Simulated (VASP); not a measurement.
**BaMn2P2: how cutoff and mesh change the moments**

How far do the magnetic moments of BaMn2P2 depend on cutoff and mesh? The starting structure is a measured crystal structure from the Crystallography Open Database. The reference starts from antiferromagnetic moments, in one pattern that fits into this cell.

Method: Kohn-Sham DFT with plane waves and PAW; PBEsol, in VASP 6.6.1.

**1. Starting point**

Symmetry: I4/mmm, No. 139, tetragonal system. The conventional cell has a = 4.037 Å, b = 4.037 Å, c = 13.061 Å, α = 90.00°, β = 90.00°, γ = 90.00°. Nearest to Ba lie 8 P at 3.41 Å. Nearest to Mn lie 4 P at 2.46 Å. Nearest to P lie 4 Mn at 2.46 Å and 4 Ba at 3.41 Å. Farther neighbours are not listed.

**2. Reference run**

File INCAR:

```
SYSTEM = BaMn2P2
PREC = Accurate
ENCUT = 400
EDIFF = 1E-07
NELM = 200
ISMEAR = 0
SIGMA = 0.03
LREAL = .FALSE.
ALGO = Normal
GGA = PS
NBANDS = 31
ISPIN = 2
MAGMOM = 0 4.8 -4.8 0 0
LASPH = .TRUE.
LMAXMIX = 4
LORBIT = 11
LWAVE = .FALSE.
LCHARG = .FALSE.
KPAR = 8
```

File POSCAR:

```
BaMn2P2
1.0
   -4.0370000000      0.0000000000      0.0000000000
    0.0000000000      4.0370000000      0.0000000000
    2.0185000000     -2.0185000000     -6.5305000000
Ba Mn P
1 2 2
Direct
    0.0000000000      0.0000000000      0.0000000000
    0.2500000000      0.7500000000      0.5000000000
    0.7500000000      0.2500000000      0.5000000000
    0.3570000000      0.3570000000      0.7140000000
    0.6430000000      0.6430000000      0.2860000000
```

File KPOINTS:

```
Automatic mesh
0
Gamma
6 6 6
0 0 0
```

Potentials, in the order of the species: Ba_sv, Mn_pv and P (PBE family, release 64).

The run is started by

```sh
$ mpirun -np 8 vasp_std
```

The log of the run:

```text
[banner, memory and clock lines left out]
running    8 mpi-ranks, on    1 nodes
 distrk:  each k-point on    1 cores,    8 groups
 distr:  one band on    1 cores,    1 groups

 POSCAR found type information on POSCAR BaMnP
 POSCAR found :  3 types and       5 ions
|                                                                             |
|           W    W    AA    RRRRR   N    N  II  N    N   GGGG   !!!           |
|           W    W   A  A   R    R  NN   N  II  NN   N  G    G  !!!           |
|           W    W  A    A  R    R  N N  N  II  N N  N  G       !!!           |
|           W WW W  AAAAAA  RRRRR   N  N N  II  N  N N  G  GGG   !            |
|           WW  WW  A    A  R   R   N   NN  II  N   NN  G    G                |
|           W    W  A    A  R    R  N    N  II  N    N   GGGG   !!!           |
|                                                                             |
|     For optimal performance we recommend to set                             |
|       NCORE = 2 up to number-of-cores-per-socket                            |
|     NCORE specifies how many cores store one orbital (NPAR=cpu/NCORE).      |
|     This setting can greatly improve the performance of VASP for DFT.       |
|     The default, NCORE=1 might be grossly inefficient on modern             |
|     multi-core architectures or massively parallel machines. Do your        |
|     Unfortunately you need to use the default for GW and RPA                |
|     calculations (for HF NCORE is supported but not extensively tested      |
|     yet).                                                                   |
|                                                                             |

|                                                                             |
|               ----> ADVICE to this user running VASP <----                  |
|                                                                             |
|     You enforced a specific xc type in the INCAR file but a different       |
|     [... a line on the potential file left out ...]
|     I HOPE YOU KNOW WHAT YOU ARE DOING!                                     |
|                                                                             |

 LDA part: xc-table for (Slater+PW92), standard interpolation
 POSCAR, INCAR and KPOINTS ok, starting setup
 FFT: planning ... GRIDC
 FFT: planning ... GRID_SOFT
 FFT: planning ... GRID
 WAVECAR not read
 entering main loop
       N       E                     dE             d eps       ncg     rms          rms(c)
DAV:   1     0.389602770762E+03    0.38960E+03   -0.21185E+04  4080   0.125E+03
DAV:   2    -0.103294019084E+02   -0.39993E+03   -0.38293E+03  4056   0.366E+02
DAV:   3    -0.396251113371E+02   -0.29296E+02   -0.28339E+02  4915   0.102E+02
DAV:   4    -0.405497391880E+02   -0.92463E+00   -0.91843E+00  5003   0.164E+01
DAV:   5    -0.405762685431E+02   -0.26529E-01   -0.26516E-01  5060   0.262E+00    0.238E+01
DAV:   6    -0.445114904123E+02   -0.39352E+01   -0.89027E+01  5034   0.699E+01    0.361E+01
DAV:   7    -0.361252539485E+02    0.83862E+01   -0.53373E+01  4654   0.589E+01    0.109E+01
DAV:   8    -0.366059031550E+02   -0.48065E+00   -0.42304E+00  4477   0.108E+01    0.511E+00
DAV:   9    -0.365491345145E+02    0.56769E-01   -0.63114E-01  5038   0.580E+00    0.296E+00
DAV:  10    -0.365647246319E+02   -0.15590E-01   -0.34328E-01  5358   0.421E+00    0.156E+00
DAV:  11    -0.365637913164E+02    0.93332E-03   -0.34790E-02  4161   0.133E+00    0.869E-01
DAV:  12    -0.365638245395E+02   -0.33223E-04   -0.14133E-02  5213   0.933E-01    0.220E-01
DAV:  13    -0.365638228010E+02    0.17385E-05   -0.30197E-03  4704   0.364E-01    0.756E-02
DAV:  14    -0.365638524543E+02   -0.29653E-04   -0.18260E-04  4524   0.880E-02    0.522E-02
DAV:  15    -0.365638602301E+02   -0.77758E-05   -0.26470E-05  4364   0.401E-02    0.203E-02
DAV:  16    -0.365638616288E+02   -0.13987E-05   -0.15930E-05  5285   0.269E-02    0.509E-03
DAV:  17    -0.365638614433E+02    0.18550E-06   -0.14301E-06  4083   0.765E-03    0.345E-03
DAV:  18    -0.365638614061E+02    0.37225E-07   -0.27516E-07  3821   0.336E-03
   1 F= -.36563861E+02 E0= -.36563813E+02  d E =-.968939E-04  mag=     0.0000
```

Elapsed: 18 s, on 8 MPI ranks of Intel Xeon Platinum 8559C (Emerald Rapids), shared host; peak memory 2.4 GiB.

Lines that name or quote the potential files are left out of all logs, and their timing lines are given in words.

Parts of OUTCAR (step 2):

```text
ion  position               nearest neighbor table
   1  0.000  0.000  0.000-   5 3.41   5 3.41   5 3.41   4 3.41   5 3.41   4 3.41   4 3.41   4 3.41
                             3 3.84   2 3.84   3 3.84   2 3.84   3 3.84   3 3.84   2 3.84   2 3.84
   2  0.250  0.750  0.500-   4 2.46   4 2.46   5 2.46   5 2.46   3 2.85   3 2.85   3 2.85   3 2.85
                             1 3.84   1 3.84   1 3.84   1 3.84
   3  0.750  0.250  0.500-   4 2.46   4 2.46   5 2.46   5 2.46   2 2.85   2 2.85   2 2.85   2 2.85
                             1 3.84   1 3.84   1 3.84   1 3.84
   4  0.357  0.357  0.714-   2 2.46   3 2.46   2 2.46   3 2.46   1 3.41   1 3.41   1 3.41   1 3.41

  LATTYP: Found a body centered tetragonal cell.
 ALAT       =     4.0370000000
 C/A-ratio  =     3.2353232598

 Subroutine GETGRP returns: Found 16 space group operations
 (whereof 16 operations were pure point group operations)

The static configuration has the point symmetry D_4h.

 Found     30 irreducible k-points:

   k-points           NKPTS =     30   k-points in BZ     NKDIM =     30   number of bands    NBANDS=     31

   dimension x,y,z NGX =    28 NGY =   28 NGZ =   48
   dimension x,y,z NGXF=    56 NGYF=   56 NGZF=   96

   ENCUT  =  400.0 eV  29.40 Ry    5.42 a.u.   6.58  6.58 11.62*2*pi/ulx,y,z

   NELECT =      46.0000    total number of electrons

 k-points in reciprocal lattice and weights: Automatic mesh
   0.00000000  0.00000000  0.00000000       0.005
   0.16666667  0.00000000  0.00000000       0.037
   0.33333333  0.00000000  0.00000000       0.037
   0.50000000  0.00000000  0.00000000       0.019
   0.16666667  0.16666667  0.00000000       0.037
   0.33333333  0.16666667  0.00000000       0.074
   0.50000000  0.16666667  0.00000000       0.074
  -0.33333333  0.16666667 -0.00000000       0.074
  -0.16666667  0.16666667  0.00000000       0.019
[...]
0.16666667  0.16666667  0.33333333       0.019
   0.00000000  0.00000000  0.50000000       0.005

 average (electrostatic) potential at core
       1 -34.6342       2 -69.1159       3 -69.1159       4 -82.6668       5 -82.6668

 E-fermi :   5.4495

 spin component 1
 k-point     1 :       0.0000    0.0000    0.0000
  band No.  band energies     occupation
    ...
     19       3.0188      1.00000
     20       3.2385      1.00000
     21       5.2853      1.00000
     22       5.2853      1.00000
     23       5.4259      0.86760
     24       5.7660      0.00000
     25       5.8015      0.00000
     26       6.7848      0.00000
     27       7.4544      0.00000
     28       7.7777      0.00000
    ...

 k-point     2 :       0.1667    0.0000    0.0000
  band No.  band energies     occupation
    ...
     19       3.2689      1.00000
     20       3.3276      1.00000
     21       4.5810      1.00000
     22       5.1382      1.00000
     23       5.2369      1.00000
     24       5.9073      0.00000
     25       6.1515      0.00000
     26       6.7756      0.00000
     27       7.3449      0.00000
     28       7.6035      0.00000
    ...

 k-point     3 :       0.3333    0.0000    0.0000
  band No.  band energies     occupation
    ...
     19       3.2930      1.00000
     20       3.6896      1.00000
     21       3.9839      1.00000
     22       4.7706      1.00000
     23       4.8320      1.00000
     24       5.9921      0.00000
     25       6.2330      0.00000
     26       6.7798      0.00000
     27       7.2654      0.00000
     28       7.2986      0.00000
    ...

 k-point     4 :       0.5000    0.0000    0.0000
  band No.  band energies     occupation
    ...
     19       3.1533      1.00000
     20       3.7338      1.00000
     21       3.9913      1.00000
     22       4.4762      1.00000
     23       4.7362      1.00000
     24       5.8842      0.00000
     25       6.3240      0.00000
     26       6.6379      0.00000
     27       7.0773      0.00000
     28       7.4600      0.00000
    ...

 k-point     5 :       0.1667    0.1667    0.0000
  band No.  band energies     occupation
    ...
     19       3.0133      1.00000
     20       3.4014      1.00000
     21       4.4294      1.00000
     22       4.7692      1.00000
     23       5.0882      1.00000
     24       5.8944      0.00000
     25       6.3486      0.00000
     26       6.7960      0.00000
     27       7.0686      0.00000
     28       7.4565      0.00000
    ...

 k-point     6 :       0.3333    0.1667    0.0000
  band No.  band energies     occupation
    ...
     19       3.2262      1.00000
     20       3.5078      1.00000
     21       3.9104      1.00000
     22       4.4322      1.00000
     23       4.7468      1.00000
     24       5.9802      0.00000
     25       6.2728      0.00000
     26       6.6351      0.00000
     27       7.0209      0.00000
     28       7.2586      0.00000
    ...

  Total       -4.9065854     -4.9065854     -4.5451408      0.0000000      0.0000000     -0.0000000
  in kB      -73.8628416    -73.8628416    -68.4217211      0.0000000      0.0000000     -0.0000000
  external PRESSURE =     -72.0491348 kB  Pullay stress =       0.0000000 kB

  energy-cutoff  :      400.00
  volume of cell :      106.43
      direct lattice vectors                 reciprocal lattice vectors
    -4.037000000  0.000000000  0.000000000    -0.247708695  0.000000000 -0.076563816
     0.000000000  4.037000000  0.000000000     0.000000000  0.247708695 -0.076563816
     2.018500000 -2.018500000 -6.530500000     0.000000000  0.000000000 -0.153127632

 POSITION                                       TOTAL-FORCE (eV/Angst)
 -----------------------------------------------------------------------------------
      0.00000      0.00000      0.00000         0.000000     -0.000000     -0.000000
      0.00000      2.01850     -3.26525        -0.000000      0.000000     -0.000000
     -2.01850      0.00000     -3.26525        -0.000000      0.000000     -0.000000
      0.00000      0.00000     -4.66278         0.000000     -0.000000      0.986750
     -2.01850      2.01850     -1.86772         0.000000     -0.000000     -0.986750
 -----------------------------------------------------------------------------------
    total drift:                               -0.000000      0.000000     -0.000000

  FREE ENERGIE OF THE ION-ELECTRON SYSTEM (eV)
  ---------------------------------------------------
  free  energy   TOTEN  =       -36.5638614061 eV

  energy  without entropy=      -36.5637645122  energy(sigma->0) =      -36.56381296

 total charge
# of ion       s       p       d       tot
------------------------------------------
    1        2.004   5.582   0.310   7.896
    2        0.289   6.266   5.011  11.565
    3        0.289   6.266   5.011  11.565
    4        1.022   1.469   0.000   2.492
    5        1.022   1.469   0.000   2.492
--------------------------------------------------
tot          4.626  21.052  10.331  36.009

 magnetization (x)
# of ion       s       p       d       tot
------------------------------------------
    1        0.000   0.000   0.000   0.000
    2        0.038   0.051   3.278   3.367
    3       -0.038  -0.051  -3.278  -3.367
    4        0.000   0.000   0.000   0.000
    5        0.000   0.000   0.000   0.000
--------------------------------------------------
tot          0.000   0.000   0.000   0.000

[... 1 further part left out ...]
```

The PAW data sets were made with PBE, which is usual practice but a small mismatch for other functionals. At this level the cell is under a tension of 7.2 GPa, so at these settings it is away from equilibrium.

Reference: the moments inside the Mn spheres have a mean size of 3.37 μB, and the cell carries 0.00 μB, with a gap of 0.06 eV on the mesh.

**3. Run with a 3×3×3 mesh**

Against step 2 the input has a 3×3×3 mesh (also changed: KPAR and NCORE).

INCAR: that of step 2 with these lines changed.

```diff
@@ -18,2 +18,3 @@
 LCHARG = .FALSE.
-KPAR = 8
+KPAR = 2
+NCORE = 4
```

POSCAR is that of step 2.

File KPOINTS:

```
Automatic mesh
0
Gamma
3 3 3
0 0 0
```

The run is started by

```sh
$ mpirun -np 8 vasp_std
```

The log of the run:

```text
[banner, memory and clock lines left out]
running    8 mpi-ranks, on    1 nodes
[...]
[... a notice as in an earlier step ...]

 LDA part: xc-table for (Slater+PW92), standard interpolation
 POSCAR, INCAR and KPOINTS ok, starting setup
[...]
entering main loop
       N       E                     dE             d eps       ncg     rms          rms(c)
DAV:   1     0.385505890425E+03    0.38551E+03   -0.21278E+04   824   0.125E+03
DAV:   2    -0.115644141327E+02   -0.39707E+03   -0.37848E+03   826   0.361E+02
DAV:   3    -0.398448576638E+02   -0.28280E+02   -0.27395E+02   975   0.101E+02
DAV:   4    -0.405643009271E+02   -0.71944E+00   -0.71448E+00  1001   0.144E+01
[...]
DAV:  16    -0.364893471769E+02   -0.11409E-05   -0.26215E-05  1020   0.388E-02    0.610E-03
DAV:  17    -0.364893471210E+02    0.55934E-07   -0.27440E-06   884   0.969E-03    0.440E-03
DAV:  18    -0.364893471478E+02   -0.26867E-07   -0.28793E-07   757   0.448E-03
   1 F= -.36489347E+02 E0= -.36489098E+02  d E =-.498426E-03  mag=    -0.0000
```

Elapsed: 9.4 s, on 8 MPI ranks; peak memory 1.1 GiB.

OUTCAR, selected parts (step 3):

```text
  Total       -5.0087708     -5.0087708     -4.8233587      0.0000000     -0.0000000      0.0000000
  in kB      -75.4011224    -75.4011224    -72.6099626      0.0000000     -0.0000000      0.0000000
  external PRESSURE =     -74.4707358 kB  Pullay stress =       0.0000000 kB

 POSITION                                       TOTAL-FORCE (eV/Angst)
 -----------------------------------------------------------------------------------
      0.00000      0.00000      0.00000         0.000000     -0.000000      0.000000
      0.00000      2.01850     -3.26525        -0.000000      0.000000      0.000000
     -2.01850      0.00000     -3.26525         0.000000     -0.000000      0.000000
      0.00000      0.00000     -4.66278        -0.000000      0.000000      1.024022
     -2.01850      2.01850     -1.86772         0.000000     -0.000000     -1.024022
 -----------------------------------------------------------------------------------
    total drift:                               -0.000000      0.000000     -0.000000

  FREE ENERGIE OF THE ION-ELECTRON SYSTEM (eV)
  ---------------------------------------------------
  free  energy   TOTEN  =       -36.4893471478 eV

  energy  without entropy=      -36.4888487214  energy(sigma->0) =      -36.48909793

 magnetization (x)
# of ion       s       p       d       tot
------------------------------------------
    1        0.000   0.000   0.000   0.000
    2        0.036   0.051   3.248   3.336
    3       -0.036  -0.051  -3.248  -3.336
    4        0.000   0.000   0.000   0.000
    5        0.000   0.000   0.000   0.000
--------------------------------------------------
tot          0.000   0.000   0.000   0.000

[... 1 part as in an earlier step ...]

[... 2 further parts left out ...]
[key lines of the parts left out:]
E-fermi :   5.4623
```

A 3×3×3 mesh: the moments inside the Mn spheres have a mean size of 3.34 μB, and the cell carries 0.00 μB, with a gap of 0.07 eV on the mesh.

(Part 1 of 2 ends here.)

[Lines on the potential files, build, host, timing and source positions are cut from VASP's logs without a mark.]

[Logs are printed without paths, hosts, clocks, repeated set-up lines and the standing remarks that a program may print on its own settings, such as how far it seeks lower states.]

[Hosts, paths, dates, database ids (printed as entryN), source tags and the programs' standing remarks are cut or masked in the printed files.]
